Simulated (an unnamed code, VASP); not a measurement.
# TaS2: VASP beside the unnamed code

One calculation is typed for both programs; each brings its own data sets and cutoff. How far apart do they land? The cell is taken from a series of VASP runs on this material, whose earlier steps may have relaxed, scaled or displaced it; both programs get it as it stands.

Program: the unnamed code. Level of theory: plane waves, with VASP 6.6.1 beside it; band structure at HSE06, spin-orbit coupling. Results are calculated unless marked as measured.

### 1. Set-up

It takes space group P-3m1 (No. 164, trigonal). Conventional cell: a = 3.366 Å, b = 3.366 Å, c = 5.897 Å, α = 90.00°, β = 90.00°, γ = 120.00°. Nearest to Ta lie 6 S at 2.46 Å. Nearest to S lie 3 Ta at 2.46 Å. Farther neighbours and most contacts between anions are not listed.

### 2. The unnamed code: band structure, HSE06, spin-orbit coupling

The unnamed code runs on its fully relativistic PAW (standard-fr) files.

With cell and atoms fixed, the geometry can't cause a difference; cores, projectors, grids and the points listed under the comparison can.

input.yaml reads:

```yaml
crystal:
  lattice:
    - [3.3660002125, 0.0, 0.0]
    - [-1.6830001063, 2.9150416932, 0.0]
    - [0.0, 0.0, 5.8975]
  atoms:
    - { symbol: Ta, position: [0.0, 0.0, 0.0] }
    - { symbol: S, position: [0.6666666667, 0.3333333333, 0.7436477005] }
    - { symbol: S, position: [0.3333333333, 0.6666666667, 0.2563522995] }
hamiltonian:
  xc: { exchange: pbe, correlation: pbe, exx: { coeff: 0.25, omega: 0.2 } }
  pseudopotentials: { kind: paw_fr }
magnetization:
  noncollinear: true
  spin_orbit: true
kpoints:
  mp_grid: { grid: [5, 5, 3] }
  band_path:
    path:
      - [0.0, 0.0, 0.0]
      - [0.44444, 0.0, 0.0]
      - [0.38889, 0.22222, 0.0]
      - [0.18519, 0.18519, 0.0]
      - [0.0, 0.0, 0.11111]
      - [0.0, 0.0, 0.5]
      - [0.44444, 0.0, 0.5]
      - [0.38889, 0.22222, 0.5]
      - [0.18519, 0.18519, 0.5]
      - [0.5, 0.0, 0.38889]
      - [0.33333, 0.33333, 0.0]
      - [0.33333, 0.33333, 0.5]
    npoints: 1
scf:
  occupations: { method: gaussian, width: 0.03 }
  n_extra_bands: 14
output:
  forces: true
  stress: true
  eigenvalues: true
  write_density: true
  write_potential: true
  elf: true
  volumetric_format: npy
```

Command:

```console
> dft run input.yaml --threads 4 --pin off --max-ram 9216MiB --backend cpu --events-out ev --progress --plain --runs-dir out
```

Numbers of over 12 decimals in the logs are rounded to 6 here.

Output:

```text
Warning: output.stress: scf.convergence.dr2_threshold = 1e-7 eV (the SCF's general default) is looser than the 3e-10 eV advised for a printed stress (1e-10 eV for each atom of the cell: 3). What an SCF threshold leaves in a stress goes as its square root, and in the free energy as the threshold itself, and one threshold admits the most on a small cell: [figures from the program's tests cut] Set scf.convergence.dr2_threshold to 3e-10 eV or tighter. The threshold is an SCF's pass mark: one that does not reach it within its budget of iterations ends unconverged, or closes short of it on a stop that the run arms, and scf.convergence.dr2_threshold's page says what that costs each kind of run
Warning: output.stress: scf.exx.energy_threshold = 1e-6 eV is looser than the 3e-8 eV advised for a stress under a hybrid functional (1e-8 eV for each atom of the cell: 3). Every SCF of the exchange loop can meet its threshold on dr2 while the loop round them stops early: no threshold on dr2 bounds what that leaves in the stress. Set scf.exx.energy_threshold to 3e-8 eV or tighter. The threshold is the loop's pass mark: a loop that does not reach it within its budget of cycles ends unconverged, and scf.exx.energy_threshold's page has the law
scf.n_extra_bands = 14 over 25 filled bands (N_el = 25.0): the run solves 39 bands
Engine: dft, aarch64-unknown-linux-gnu
Pseudopotentials: kind: paw_fr
Pseudopotential: Ta, paw_fr, valence charge 13, recommended cutoff 420 eV (normal), Ta.paw#standard-fr
Pseudopotential: S, paw_fr, valence charge 6, recommended cutoff 420 eV (normal), S.paw#standard-fr
Functional definition: unnamed
  parameter a_1 = 0.25
  parameter omega_1 = 0.2/angstrom
  exchange = pbe_x + (-a_1)*pbe_x_sr(omega_1) + a_1*exact_x_sr(omega_1)
  correlation = pbe_c
non-collinear run that drives no moment, with spin-orbit: no starting moment large enough to seed its density (crystal.atoms[].spin), no starting occupations that ask for one, no magnetisation constraint and no magnetic field, so the semilocal B_xc is pinned to zero
Crystal: 3 atoms, lattice volume = 57.866 Å³
Basis set: ecut = 420 eV, 1135 PW (Γ), exchange–correlation on 48×48×80 points (8 copies of the dense FFT grid, shifted against one another)
Bands: 39, of which v1, the nominal top of the filled ones, is band 25 counted from 1 (24 counted from 0)
Symmetry: 12 space group operations + 12 with time reversal
Magnetic group: BNS 164.86 (UNI 1316), of the structure as read, at distance tolerance 3.9e-5 Å
k-points: 12 of 75
Projection manifold: j_resolved (fully-relativistic pseudo-atomic orbitals)
Non-local potential: Ta, projectors of the file, l = 0: 3, l = 1: 4, l = 2: 4, l = 3: 2
Non-local potential: S, projectors of the file, l = 0: 2, l = 1: 4, l = 2: 4
PAW form: soft (Blöchl's): semilocal exchange-correlation on the pseudo side does not see the compensation charge
PAW frozen core: Ta, regenerated for the run's functional, and the local potential with it (the file was generated under x = pbe(κ = 0.804, μ = 0.219515), c = pbe(β = 0.066725))
PAW frozen core: S, regenerated for the run's functional, and the local potential with it (the file was generated under x = pbe(κ = 0.804, μ = 0.219515), c = pbe(β = 0.066725))
PAW one-centre angular grid: Ta, 590 points (default); XC on 64 Gauss nodes
PAW one-centre angular grid: S, 110 points (default); XC on 64 Gauss nodes
Initial density: superposition of atomic densities (chi_scale 0.1, normalization cell, long waves kept (reshape's long-wave potential 0.08 eV rms))
Initial wavefunctions: pseudopotential atomic-orbital guess
Functional: x = pbe(κ = 0.804, μ = 0.219515), c = pbe(β = 0.066725), warm-up for x = pbe(κ = 0.804, μ = 0.219515) + 0.25 (exact − pbe) at short range (hse, ω = 0.2 Å⁻¹), c = pbe(β = 0.066725)
SCF iter   1: F=—  HF=-11763.174059 eV  |F-HF|=—  |Δ(HF+E_count)|=         —  Δρ=5.23e-2  dr2=6.04e0  dr2_m=0.00e0 (ungated)  ethr=1.00e-1  |M|=0.00e0 ∫|m|=0.00e0 μB  |m|>n=0.0e0 m-floor=0.0e0 τ_xc=0.0e0  β_m=0.30  ⟨swp⟩=5.2  Hψ=1673  notcnv=0
preconditioner: auto → none  [insulator: Δε(μ)=0.073 eV  Ē_g=10.197 eV  σ=0.030 eV  W_gap=0.74  n_scr=10 (ndim 8)  ℏωp=20.1 eV  f_vac=0.000  D(μ)=2.48/eV (n_scr^D=22)]
SCF iter   2: F=—  HF=-11762.348327 eV  |F-HF|=—  |Δ(HF+E_count)|=   8.26e-1  Δρ=3.59e-2  dr2=1.66e0  dr2_m=0.00e0 (ungated)  ethr=2.42e-2  |M|=0.00e0 ∫|m|=0.00e0 μB  |m|>n=0.0e0 m-floor=0.0e0 τ_xc=0.0e0  β_m=0.26  ⟨swp⟩=4.2  Hψ=1235  notcnv=0  defer=1
iter 3 solved again at ethr=5.68e-4 eV; its pass at ethr=6.65e-3 eV (dr2=1.42e-1 eV) is discarded
SCF iter   3: F=—  HF=-11762.042309 eV  |F-HF|=—  |Δ(HF+E_count)|=   3.06e-1  Δρ=1.86e-2  dr2=1.42e-1  dr2_m=0.00e0 (ungated)  ethr=5.68e-4  |M|=0.00e0 ∫|m|=0.00e0 μB  |m|>n=0.0e0 m-floor=0.0e0 τ_xc=0.0e0  β_m=0.44  ⟨swp⟩=3.5  Hψ=2083  notcnv=0  defer=3
SCF iter   4: F=—  HF=-11762.018245 eV  |F-HF|=—  |Δ(HF+E_count)|=   2.41e-2  Δρ=5.49e-3  dr2=1.91e-2  dr2_m=0.00e0 (ungated)  ethr=5.68e-4  |M|=0.00e0 ∫|m|=0.00e0 μB  |m|>n=0.0e0 m-floor=0.0e0 τ_xc=0.0e0  β_m=0.58  ⟨swp⟩=3.2  Hψ=1185  notcnv=0  defer=1
[...]
SCF iter   3: F=—  HF=-11746.052967 eV  |F-HF|=—  |Δ(HF+E_count)|=   2.52e-3  Δρ=2.32e-3  dr2=2.62e-3  dr2_m=0.00e0 (ungated)  ethr=3.67e-5  |M|=0.00e0 ∫|m|=0.00e0 μB  |m|>n=0.0e0 m-floor=0.0e0 τ_xc=0.0e0  β_m=0.47  ⟨swp⟩=2.1  Hψ=902  notcnv=0
SCF iter   4: F=—  HF=-11746.052001 eV  |F-HF|=—  |Δ(HF+E_count)|=   9.66e-4  Δρ=6.36e-4  dr2=1.46e-4  dr2_m=0.00e0 (ungated)  ethr=9.68e-6  |M|=0.00e0 ∫|m|=0.00e0 μB  |m|>n=0.0e0 m-floor=0.0e0 τ_xc=0.0e0  β_m=0.59  ⟨swp⟩=3.2  Hψ=958  notcnv=0
SCF iter   5: F=—  HF=-11746.052012 eV  |F-HF|=—  |Δ(HF+E_count)|=   1.13e-5  Δρ=1.71e-4  dr2=9.06e-6  dr2_m=0.00e0 (ungated)  ethr=4.82e-7  |M|=0.00e0 ∫|m|=0.00e0 μB  |m|>n=0.0e0 m-floor=0.0e0 τ_xc=0.0e0  β_m=0.66  ⟨swp⟩=3.0  Hψ=1006  notcnv=0
SCF iter   6: F=-11746.052014 eV  HF=-11746.052014 eV  |F-HF|=1.74e-7  |Δ(HF+E_count)|=   2.16e-6  Δρ=2.08e-5  dr2=2.81e-7  dr2_m=0.00e0 (ungated)  ethr=2.85e-8  |M|=0.00e0 ∫|m|=0.00e0 μB  |m|>n=0.0e0 m-floor=0.0e0 τ_xc=0.0e0  ⟨swp⟩=3.4  Hψ=1105  notcnv=0
SCF 2 stopped early in 6 iterations: F = -11746.052014 eV  dr2 = 2.81e-7
  Residual-converged pass: ⟨swp⟩=3.9  Hψ=1100  notcnv=0  max |occ|·‖R‖ = 6.6e-6 eV (tolerance 6.7e-6 eV)  dr2=2.84e-7  dr2_m=0.00e0 (ungated)  dr2_onsite=6.08e-9  max |Δocc| = 4.2e-9
  greatest PAW one-centre occupation: 0.997 electrons in one spin orbital (limit 2), on the Ta atom at site 0 (counted from 0), in its partial waves of l = 0
hybrid outer 1: dexx = +6.769e-3 eV, tail = 8.57e-6 eV
Projection manifold: j_resolved (fully-relativistic pseudo-atomic orbitals)
Exchange kernel: α = 0.2500, screened, ω = 0.2000 Å⁻¹, Wigner–Seitz truncation, v(0) = 1117.4211 eV·Å³, q-mesh 5×5×3, nearest image of the exchange supercell L = 16.83 Å, pair-density grid 15×15×25, without the augmentation charges, whose exchange is taken in its separable form by FFT convolution over the k-point mesh (sized by the pseudopotential files, 20×20×40 at the most), smooth part of the exact exchange by density-matrix convolution
Frozen-core exchange: fock
SCF iter   1: F=—  HF=-11746.051958 eV  |F-HF|=—  |Δ(HF+E_count)|=         —  Δρ=6.28e-5  dr2=9.89e-7  dr2_m=0.00e0 (ungated)  ethr=1.71e-7  |M|=0.00e0 ∫|m|=0.00e0 μB  |m|>n=0.0e0 m-floor=0.0e0 τ_xc=0.0e0  β_m=0.30  ⟨swp⟩=6.2  Hψ=1327  notcnv=0
preconditioner: auto → none  [insulator: Δε(μ)=0.154 eV  Ē_g=11.878 eV  σ=0.030 eV  W_gap=0.75  n_scr=10 (ndim 8)  ℏωp=20.1 eV  f_vac=0.009  D(μ)=0.80/eV (n_scr^D=2)]
SCF iter   2: F=—  HF=-11746.051958 eV  |F-HF|=—  |Δ(HF+E_count)|=   1.06e-8  Δρ=4.46e-5  dr2=4.23e-7  dr2_m=0.00e0 (ungated)  ethr=3.87e-9  |M|=0.00e0 ∫|m|=0.00e0 μB  |m|>n=0.0e0 m-floor=0.0e0 τ_xc=0.0e0  β_m=0.50  ⟨swp⟩=3.3  Hψ=870  notcnv=0
SCF iter   3: F=—  HF=-11746.051958 eV  |F-HF|=—  |Δ(HF+E_count)|=   1.74e-7  Δρ=9.92e-6  dr2=8.40e-8  dr2_m=0.00e0 (ungated)  ethr=1.68e-9  |M|=0.00e0 ∫|m|=0.00e0 μB  |m|>n=0.0e0 m-floor=0.0e0 τ_xc=0.0e0  β_m=0.47  ⟨swp⟩=3.7  Hψ=917  notcnv=0
SCF iter   4: F=—  HF=-11746.051958 eV  |F-HF|=—  |Δ(HF+E_count)|=   2.08e-8  Δρ=2.53e-6  dr2=5.42e-9  dr2_m=0.00e0 (ungated)  ethr=3.22e-10  |M|=0.00e0 ∫|m|=0.00e0 μB  |m|>n=0.0e0 m-floor=0.0e0 τ_xc=0.0e0  β_m=0.46  ⟨swp⟩=4.0  Hψ=856  notcnv=0
SCF iter   5: F=-11746.051958 eV  HF=-11746.051958 eV  |F-HF|=3.60e-10  |Δ(HF+E_count)|=   1.10e-9  Δρ=1.15e-6  dr2=6.18e-10  dr2_m=0.00e0 (ungated)  ethr=1.95e-11  |M|=0.00e0 ∫|m|=0.00e0 μB  |m|>n=0.0e0 m-floor=0.0e0 τ_xc=0.0e0  ⟨swp⟩=4.3  Hψ=1093  notcnv=0  defer=3
SCF 3 converged in 5 iterations: F = -11746.051958 eV  dr2 = 6.18e-10
  Residual-converged pass: ⟨swp⟩=3.3  Hψ=985  notcnv=0  max |occ|·‖R‖ = 2.7e-7 eV (tolerance 2.7e-7 eV)  dr2=6.20e-10  dr2_m=0.00e0 (ungated)  dr2_onsite=2.88e-11  max |Δocc| = 2.1e-13
hybrid outer 2: dexx = +3.265e-7 eV, tail = 6.34e-9 eV, Δε = 1.56e-3 eV (about 3.92e-5 eV left of the loop's levels), ΔF = 3.00e-5 eV/Å (tail 3.20e-4)
NSCF: frozen V_eff on 12 k-points
hybrid SCF converged: 2 outer / 11 inner (+10 warm-up), last move |dexx| = 3.27e-7 eV, tail = 6.34e-9 eV
Magnetization: |M| = 0.0000 μB,  M = (+0.0000, +0.0000, +0.0000) μB
Absolute magnetization: 0.0000 μB (∫|m|)
  site 0: m = (+0.0000, +0.0000, +0.0000) μB, |m| = 0.0000 μB  (R = 1.02 Å)
  site 1: m = (+0.0000, +0.0000, +0.0000) μB, |m| = 0.0000 μB  (R = 1.02 Å)
  site 2: m = (+0.0000, +0.0000, +0.0000) μB, |m| = 0.0000 μB  (R = 1.02 Å)
Free energy (F): -11746.051958 eV
Frozen-core exchange: fock
Harris-Foulkes:  -11746.051958 eV  (|F-HF|=3.60e-10)
Internal energy: -11746.051598 eV  (E = F + TS)
E sigma→0 (E₀):  -11746.051778 eV
Entropy (-TS):   -0.000360 eV (-0.120 meV/atom)
Fermi energy:    10.536279 eV
--- Per-component energies (eV) ---
  E_band       = -234.032149
  E_kinetic    = 577.733516
  E_local      = -1378.062988  (includes V_loc(G=0)·N_el)
  E_nonlocal   = 69.711732
  E_hartree    = 518.885112
  E_xc         = -330.003346
  E_vxc        = -302.730053  (∫ρ·V_xc dr)
  E_exx        = -58.948219  (= α·E_x^exact, valence–valence)
  E_paw        = -9623.605284  (= ΣΔE_a)
  E_vpaw       = -120.558609  (= ΣTr[D̂ρ^β])
  E_aug_tail   = 0.000137  (compensation charges beyond the density's cutoff)
  E_ewald      = -1518.225034
  E_core_change = -3.537225  (= ΣΔE_core)
  E_smearing   = -0.000360  (= −TS)
  E_closure    = -0.000000  (closes the sum)
  Σ components = -11746.051958   (vs F -11746.051958, Δ=0.00e0)
--- Forces (eV/Å), atoms counted from 1 ---
  atom   1  Ta     0.00000000     0.00000000     0.00000000
  atom   2  S      0.00000000    -0.00000000     0.12475402
  atom   3  S     -0.00000000     0.00000000    -0.12475402
  max |Σ_I F_I| component: 6.94e-18 eV/Å
--- Stress (GPa, compression-positive) ---
        0.648207       0.000000      -0.000000
        0.000000       0.648207      -0.000000
        0.000000      -0.000000       1.640458
  P = ⅓ Tr σ = 0.9790 GPa (9.790 kbar)
--- Band table (eV; the first three rows and the last of 12) ---
  k-point 0: bands = [... 21 lower, 9.2098, 9.3575, 9.3575, 10.3970, 10.3970, 10.6876, 10.6876, 11.0018, ... 10 higher]
  k-point 1: bands = [... 21 lower, 9.0658, 9.2277, 9.2277, 10.5506, 10.5506, 10.6585, 10.6585, 11.7165, ... 10 higher]
  k-point 2: bands = [... 21 lower, 8.0019, 8.4090, 8.4090, 10.1631, 10.1631, 11.8506, 11.8506, 12.1368, ... 10 higher]
  k-point 11: bands = [... 21 lower, 6.0103, 6.8027, 6.8027, 10.8394, 10.8394, 12.8927, 12.8927, 13.3281, ... 10 higher]
```

It took 2.3 min on 4 threads of Arm Neoverse V2, shared host; peak memory 1.5 GiB.

(Part 1 of 2 ends here.)

[Lines on the potential files, build, host, timing and source positions are cut from VASP's logs without a mark.]

[Logs are printed without paths, hosts, clocks, repeated set-up lines and the standing remarks that a program may print on its own settings, such as how far it seeks lower states.]

[Hosts, paths, dates, database ids (printed as entryN), source tags and the programs' standing remarks are cut or masked in the printed files.]
